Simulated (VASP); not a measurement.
# LaAg (P4/mmm) in VASP: further runs

Runs on LaAg. Level: PBEsol. Tasks: single point.

Everything below comes from runs of VASP 6.6.1. Logs are shortened: lines on timing, memory, paths and dates and some standing lists are left out, and cuts for length are marked.

### 1 The cell of the first run

The structure is tetragonal, space group P4/mmm (No. 123). The conventional cell has a = 3.743 Å, b = 3.743 Å, c = 3.754 Å, α = 90.00°, β = 90.00°, γ = 90.00°. La (site symmetry 4/mmm) has 8 Ag at 3.24 Å and 6 La at 3.74 to 3.75 Å within 4.3 Å. Ag (site symmetry 4/mmm) has 8 La at 3.24 Å and 6 Ag at 3.74 to 3.75 Å within 4.3 Å.

### 2 Single point, PBEsol

INCAR

```
PREC = Accurate
ENCUT = 500
EDIFF = 1E-6
ISMEAR = 1
SIGMA = 0.01
LREAL = False
LASPH = True
NELM = 200
ALGO = Normal
ISIF = 2
LWAVE = False
LCHARG = False
GGA = PS
NBANDS = 18
GGA_COMPAT = False
LMAXMIX = 6
```

KPOINTS

```
Automatic mesh
0
Gamma
  6 6 6
```

POSCAR

```
LaAg
1.0
    3.7434343425      0.0000000000      0.0000000000
    0.0000000000      3.7434343425      0.0000000000
    0.0000000000      0.0000000000      3.7535518681
La Ag
1 1
Direct
    0.5000000000      0.5000000000      0.5000000000
    0.0000000000      0.0000000000      0.0000000000
```

Potentials or basis: VASP PAW PBE potentials, release 64 (La, Ag).

Command:

```sh
$ cat potpaw_PBE.64/La/POTCAR potpaw_PBE.64/Ag/POTCAR > POTCAR
$ mpirun -np 1 vasp_std > vasp.out
```

OUTCAR:

```text
PREC = Accurate
   ENCUT = 500
   EDIFF = 1E-6
   ISMEAR = 1
   LREAL = False
   LASPH = True
   NELM = 200
   ISIF = 2
   GGA = PS

 ion  position               nearest neighbor table
   1  0.500  0.500  0.500-   2 3.24   2 3.24   2 3.24   2 3.24   2 3.24   2 3.24   2 3.24   2 3.24

   2  0.000  0.000  0.000-   1 3.24   1 3.24   1 3.24   1 3.24   1 3.24   1 3.24   1 3.24   1 3.24

  LATTYP: Found a simple tetragonal cell.
 ALAT       =     3.7434343425
 C/A-ratio  =     1.0027027389

  Lattice vectors:

 A1 = (   3.7434343425,   0.0000000000,   0.0000000000)
 A2 = (   0.0000000000,   3.7434343425,   0.0000000000)
 A3 = (   0.0000000000,   0.0000000000,   3.7535518681)

Analysis of symmetry for initial positions (statically):
=====================================================================
 Subroutine PRICEL returns:
 Original cell was already a primitive cell.

 Routine SETGRP: Setting up the symmetry group for a
 simple tetragonal supercell.

 Subroutine GETGRP returns: Found 16 space group operations
 (whereof 16 operations were pure point group operations)
 out of a pool of 16 trial point group operations.

The static configuration has the point symmetry D_4h.

Analysis of symmetry for dynamics (positions and initial velocities):
=====================================================================
 Subroutine PRICEL returns:
 Original cell was already a primitive cell.

 Routine SETGRP: Setting up the symmetry group for a
 simple tetragonal supercell.

 Subroutine GETGRP returns: Found 16 space group operations
 (whereof 16 operations were pure point group operations)
 out of a pool of 16 trial point group operations.

The dynamic configuration has the point symmetry D_4h.

 Subroutine INISYM returns: Found 16 space group operations
 (whereof 16 operations are pure point group operations),
 and found     1 'primitive' translations

----------------------------------------------------------------------------------------

                                     Primitive cell

  volume of cell :      52.5997

  direct lattice vectors                    reciprocal lattice vectors
[... 81 lines left out ...]
   ISPIN  =      1    spin polarized calculation?
   LNONCOLLINEAR =      F non collinear calculations
   LSORBIT =      F    spin-orbit coupling
   LASPH  =      T    aspherical Exc in radial PAW
   ENCUT  =  500.0 eV  36.75 Ry    6.06 a.u.   6.83  6.83  6.84*2*pi/ulx,y,z
   NELM   =    200;   NELMIN=  2; NELMDL= -5     # of ELM steps
   EDIFF  = 0.1E-05   stopping-criterion for ELM
   LREAL  =      F    real-space projection
   EDIFFG = 0.1E-04   stopping-criterion for IOM
   NSW    =      0    number of steps for IOM
   IBRION =     -1    ionic relax: 0-MD 1-quasi-New 2-CG
   NFREE  =      0    steps in history (QN), initial steepest desc. (CG)
   ISIF   =      2    stress and relaxation
   ISYM   =      2    0-nonsym 1-usesym 2-fastsym
   POTIM  = 0.5000    time-step for ionic-motion
   TEBEG  =    0.0;   TEEND  =   0.0 temperature during run
   PSTRESS=    0.0 pullay stress
   NELECT =      22.0000    total number of electrons
   NUPDOWN=      -1.0000    fix difference up-down
   EMIN   =  10.00;   EMAX   =-10.00  energy-range for DOS
   EFERMI =   0.00;   METHOD = LEGACY
   ISMEAR =     1;   SIGMA  =   0.01  broadening in eV -4-tet -1-fermi 0-gaus
   EFERMI_NEDOS =   21; number of points for ismear=-14 and -15
   IALGO  =     38    algorithm
   IMIX   =      4    mixing-type and parameters
     AMIX     =   0.40;   BMIX     =  1.00
     AMIX_MAG =   1.60;   BMIX_MAG =  1.00
  volume/ion in A,a.u.               =      26.30       177.48
  Fermi-wavevector in a.u.,A,eV,Ry     =   1.224301  2.313593 20.393939  1.498912
  Thomas-Fermi vector in A             =   2.359380
   LORBIT       =      0    0 simple, 1 ext, 2 COOP (PROOUT), +10 PAW based schemes
   GGA     = PS    functional components
   LHFCALC =     F    Hartree Fock is set to
   AEXX    =    0.0000 exact exchange contribution
   IVDW    =     0    specifies the selected vdW correction
   LEPSILON=     F    determine dielectric tensor
   LRPA    =     F    only Hartree local field effects (RPA)
 non-spin polarized calculation
 Methfessel and Paxton  Order N= 1 SIGMA  =   0.01
  energy-cutoff  :      500.00
  volume of cell :       52.60
 maximum number of plane-waves:      1357
 NGX is ok and might be reduce to    28
   NGX = 13   NGY = 13   NGZ = 13

 number of electron      21.9999985 magnetization

 Free energy of the ion-electron system (eV)
  ---------------------------------------------------
  ext. energy  EPLUGINS =         0.00000000
  ---------------------------------------------------
  free energy    TOTEN  =        -9.08628211 eV

  energy without entropy =       -9.08628211  energy(sigma->0) =       -9.08628211

 E-fermi :   8.3680     XC(G=0): -10.7065

 val. band max:        8.3210958694   @ k =   0.3333   0.0000   0.0000
 cond. band min:       8.4325448225   @ k =   0.5000   0.1667   0.5000
 fundamental gap:      0.1114489531
 Fermi energy:         8.3679945862

 k-point     1 :       0.0000    0.0000    0.0000
  band No.  band energies     occupation
      1     -24.6020      2.00000
      2      -7.9392      2.00000
      3      -7.9317      2.00000
      4      -7.9317      2.00000
      5       2.9987      2.00000
      6       3.0003      2.00000
[... 481 lines left out ...]
      5       3.1750      2.00000
      6       3.2282      2.00000
[... 10 lines left out ...]
     17      10.4343      0.00000
     18      10.5358      0.00000

 [... further k-points ...]

------------------------ aborting loop because EDIFF is reached ----------------------------------------

  FORCE on cell =-STRESS in cart. coord.  units (eV):
  Direction    XX          YY          ZZ          XY          YZ          ZX
  --------------------------------------------------------------------------------------
  -------------------------------------------------------------------------------------
  Total        0.2395370      0.2395370      0.1957314      0.0000000      0.0000000      0.0000000
  in kB        7.2962594      7.2962594      5.9619471      0.0000000      0.0000000      0.0000000
  external PRESSURE =       6.8514886 kB  Pullay stress =       0.0000000 kB

 VOLUME and BASIS-vectors are now :
 -----------------------------------------------------------------------------
  energy-cutoff  :      500.00
  volume of cell :       52.60
      direct lattice vectors                 reciprocal lattice vectors
     3.743434343  0.000000000  0.000000000     0.267134377  0.000000000  0.000000000
     0.000000000  3.743434343  0.000000000     0.000000000  0.267134377  0.000000000
     0.000000000  0.000000000  3.753551868     0.000000000  0.000000000  0.266414328

 POSITION                                       TOTAL-FORCE (eV/Angst)
 -----------------------------------------------------------------------------------
      1.87172      1.87172      1.87678         0.000000      0.000000      0.000000
      0.00000      0.00000      0.00000         0.000000      0.000000      0.000000
 -----------------------------------------------------------------------------------
    total drift:                               -0.000000      0.000000      0.000000

  FREE ENERGIE OF THE ION-ELECTRON SYSTEM (eV)
  ---------------------------------------------------
  free  energy   TOTEN  =        -9.0862821056 eV

  energy  without entropy=       -9.0862821056  energy(sigma->0) =       -9.08628211
```

OSZICAR:

```text
N       E                     dE             d eps       ncg     rms          rms(c)
DAV:   1     0.167501061434E+03    0.16750E+03   -0.89632E+03  1520   0.172E+03
DAV:   2     0.125178356792E+02   -0.15498E+03   -0.14454E+03  1724   0.246E+02
DAV:   3    -0.853499535623E+01   -0.21053E+02   -0.19945E+02  2102   0.115E+02
DAV:   4    -0.100558056014E+02   -0.15208E+01   -0.14558E+01  2584   0.268E+01
DAV:   5    -0.101048756893E+02   -0.49070E-01   -0.49016E-01  2036   0.409E+00    0.704E+00
DAV:   6    -0.924367986491E+01    0.86120E+00   -0.11274E+01  2314   0.256E+01    0.426E+00
DAV:   7    -0.910752197686E+01    0.13616E+00   -0.10191E+00  2364   0.786E+00    0.140E+00
DAV:   8    -0.909104983580E+01    0.16472E-01   -0.13392E-01  2482   0.250E+00    0.513E-01
DAV:   9    -0.908650439820E+01    0.45454E-02   -0.16142E-02  2320   0.101E+00    0.131E-01
DAV:  10    -0.908625107617E+01    0.25332E-03   -0.14853E-03  2656   0.303E-01    0.192E-02
DAV:  11    -0.908627764311E+01   -0.26567E-04   -0.75901E-05  2552   0.612E-02    0.138E-02
DAV:  12    -0.908628237923E+01   -0.47361E-05   -0.25904E-05  2360   0.354E-02    0.836E-03
DAV:  13    -0.908628210555E+01    0.27368E-06   -0.87007E-06  2022   0.225E-02
   1 F= -.90862821E+01 E0= -.90862821E+01  d E =0.629659E-12
```

Run time: 34 s. Hardware: 1 thread of Intel Xeon (Emerald Rapids), shared host; peak memory 0.19 GiB.

What came out:

| Property | Result |
| --- | --- |
| Free energy | -9.0863 eV |
| Pressure | 0.7 GPa |
| Band gap on the k mesh | zero (bands 11 and 12 overlap by 2.69 eV) |

Levels at points of the mesh, in eV from the Fermi level:
```tsv
k point	band 7	band 8	band 9	band 10	band 11	band 12	band 13	band 14	band 15	band 16
(0.00, 0.00, 0.00)	-5.30	-4.69	-4.69	-4.69	0.19	0.20	1.75	1.75	1.75	1.77
(0.50, 0.00, 0.00)	-4.70	-4.66	-4.64	-2.26	-1.71	-0.14	1.38	1.42	1.72	1.76
(0.50, 0.50, 0.00)	-5.00	-5.00	-4.29	-2.63	0.94	0.96	0.96	1.73	1.77	1.77
(0.00, 0.00, 0.50)	-4.70	-4.67	-4.63	-2.27	-1.73	-0.15	1.42	1.42	1.72	1.75
(0.50, 0.00, 0.50)	-4.99	-4.99	-4.29	-2.64	0.91	0.96	0.96	1.73	1.76	1.76
(0.50, 0.50, 0.50)	-4.74	-4.28	-4.27	-1.76	-1.75	-1.75	0.15	1.81	1.81	1.81
```

Caveat: the PAW data sets were made with another functional, which shifts forces and pressure a little; spin-orbit coupling is left out, which moves the levels of the heavy elements.

### 3 Single point, PBEsol

This run uses another cell than the first one, of 27.96 Å³/atom.

INCAR

```
PREC     = Accurate       # precision mode
ENCUT    = 500            # plane-wave cutoff, eV
EDIFF    = 1E-6           # SCF threshold, eV
ISMEAR   = 1              # smearing method
SIGMA    = 0.01           # smearing width, eV
LREAL    = F              # projectors in reciprocal space
LASPH    = T              # aspherical terms in the spheres
NELM     = 200            # most SCF steps
ALGO     = Normal         # electronic algorithm
ISIF     = 2              # what is computed and relaxed
LWAVE    = F              # write WAVECAR
LCHARG   = F              # write CHGCAR
GGA      = PS             # functional
NBANDS   = 18             # bands
GGA_COMPAT= F            
LMAXMIX  = 6              # l up to which the mixer works
```

KPOINTS

```
regular mesh
0
Gamma
  6 6 6
```

POSCAR

```
LaAg
1.0
    3.8206402192      0.0000000000      0.0000000000
    0.0000000000      3.8206402192      0.0000000000
    0.0000000000      0.0000000000      3.8309664121
La Ag
1 1
Direct
    0.5000000000      0.5000000000      0.5000000000
    0.0000000000      0.0000000000      0.0000000000
```

Potentials or basis: VASP PAW PBE potentials, release 64 (La, Ag).

Command:

```sh
$ cat potpaw_PBE.64/La/POTCAR potpaw_PBE.64/Ag/POTCAR > POTCAR
$ mpirun -np 1 vasp_std > vasp.out
```

It took 41 s on 1 thread of Intel Xeon 8481C, shared host; peak memory 0.19 GiB.

It converged, with:

```
Free energy            : -9.0645 eV
Pressure               : -2.7 GPa
Band gap on the k mesh : zero (bands 11 and 12 overlap by 2.42 eV)
```

Stress tensor (GPa, compression positive):
```
-2.61  0.00  0.00
 0.00 -2.61  0.00
 0.00  0.00 -2.73
```

Levels at points of the mesh, in eV from the Fermi level:
| k point | band 7 | band 8 | band 9 | band 10 | band 11 | band 12 | band 13 | band 14 | band 15 | band 16 |
| --- | --- | --- | --- | --- | --- | --- | --- | --- | --- | --- |
| (0.00, 0.00, 0.00) | -5.17 | -4.58 | -4.58 | -4.58 | 0.13 | 0.14 | 1.53 | 1.54 | 1.54 | 1.56 |
| (0.50, 0.00, 0.00) | -4.60 | -4.58 | -4.53 | -2.25 | -1.84 | -0.12 | 1.30 | 1.34 | 1.51 | 1.53 |
| (0.50, 0.50, 0.00) | -4.86 | -4.86 | -4.22 | -2.59 | 0.79 | 0.82 | 0.82 | 1.52 | 1.54 | 1.54 |
| (0.00, 0.00, 0.50) | -4.60 | -4.58 | -4.53 | -2.26 | -1.86 | -0.13 | 1.34 | 1.34 | 1.51 | 1.53 |
| (0.50, 0.00, 0.50) | -4.85 | -4.85 | -4.23 | -2.60 | 0.77 | 0.82 | 0.82 | 1.53 | 1.54 | 1.54 |
| (0.50, 0.50, 0.50) | -4.66 | -4.21 | -4.21 | -1.64 | -1.63 | -1.63 | 0.07 | 1.58 | 1.58 | 1.58 |

Caveat: the PAW data sets were made with another functional, which shifts forces and pressure a little; spin-orbit coupling is left out, which moves the levels of the heavy elements.

The gap in the log of VASP goes by the Fermi energy; the results here count the filled bands.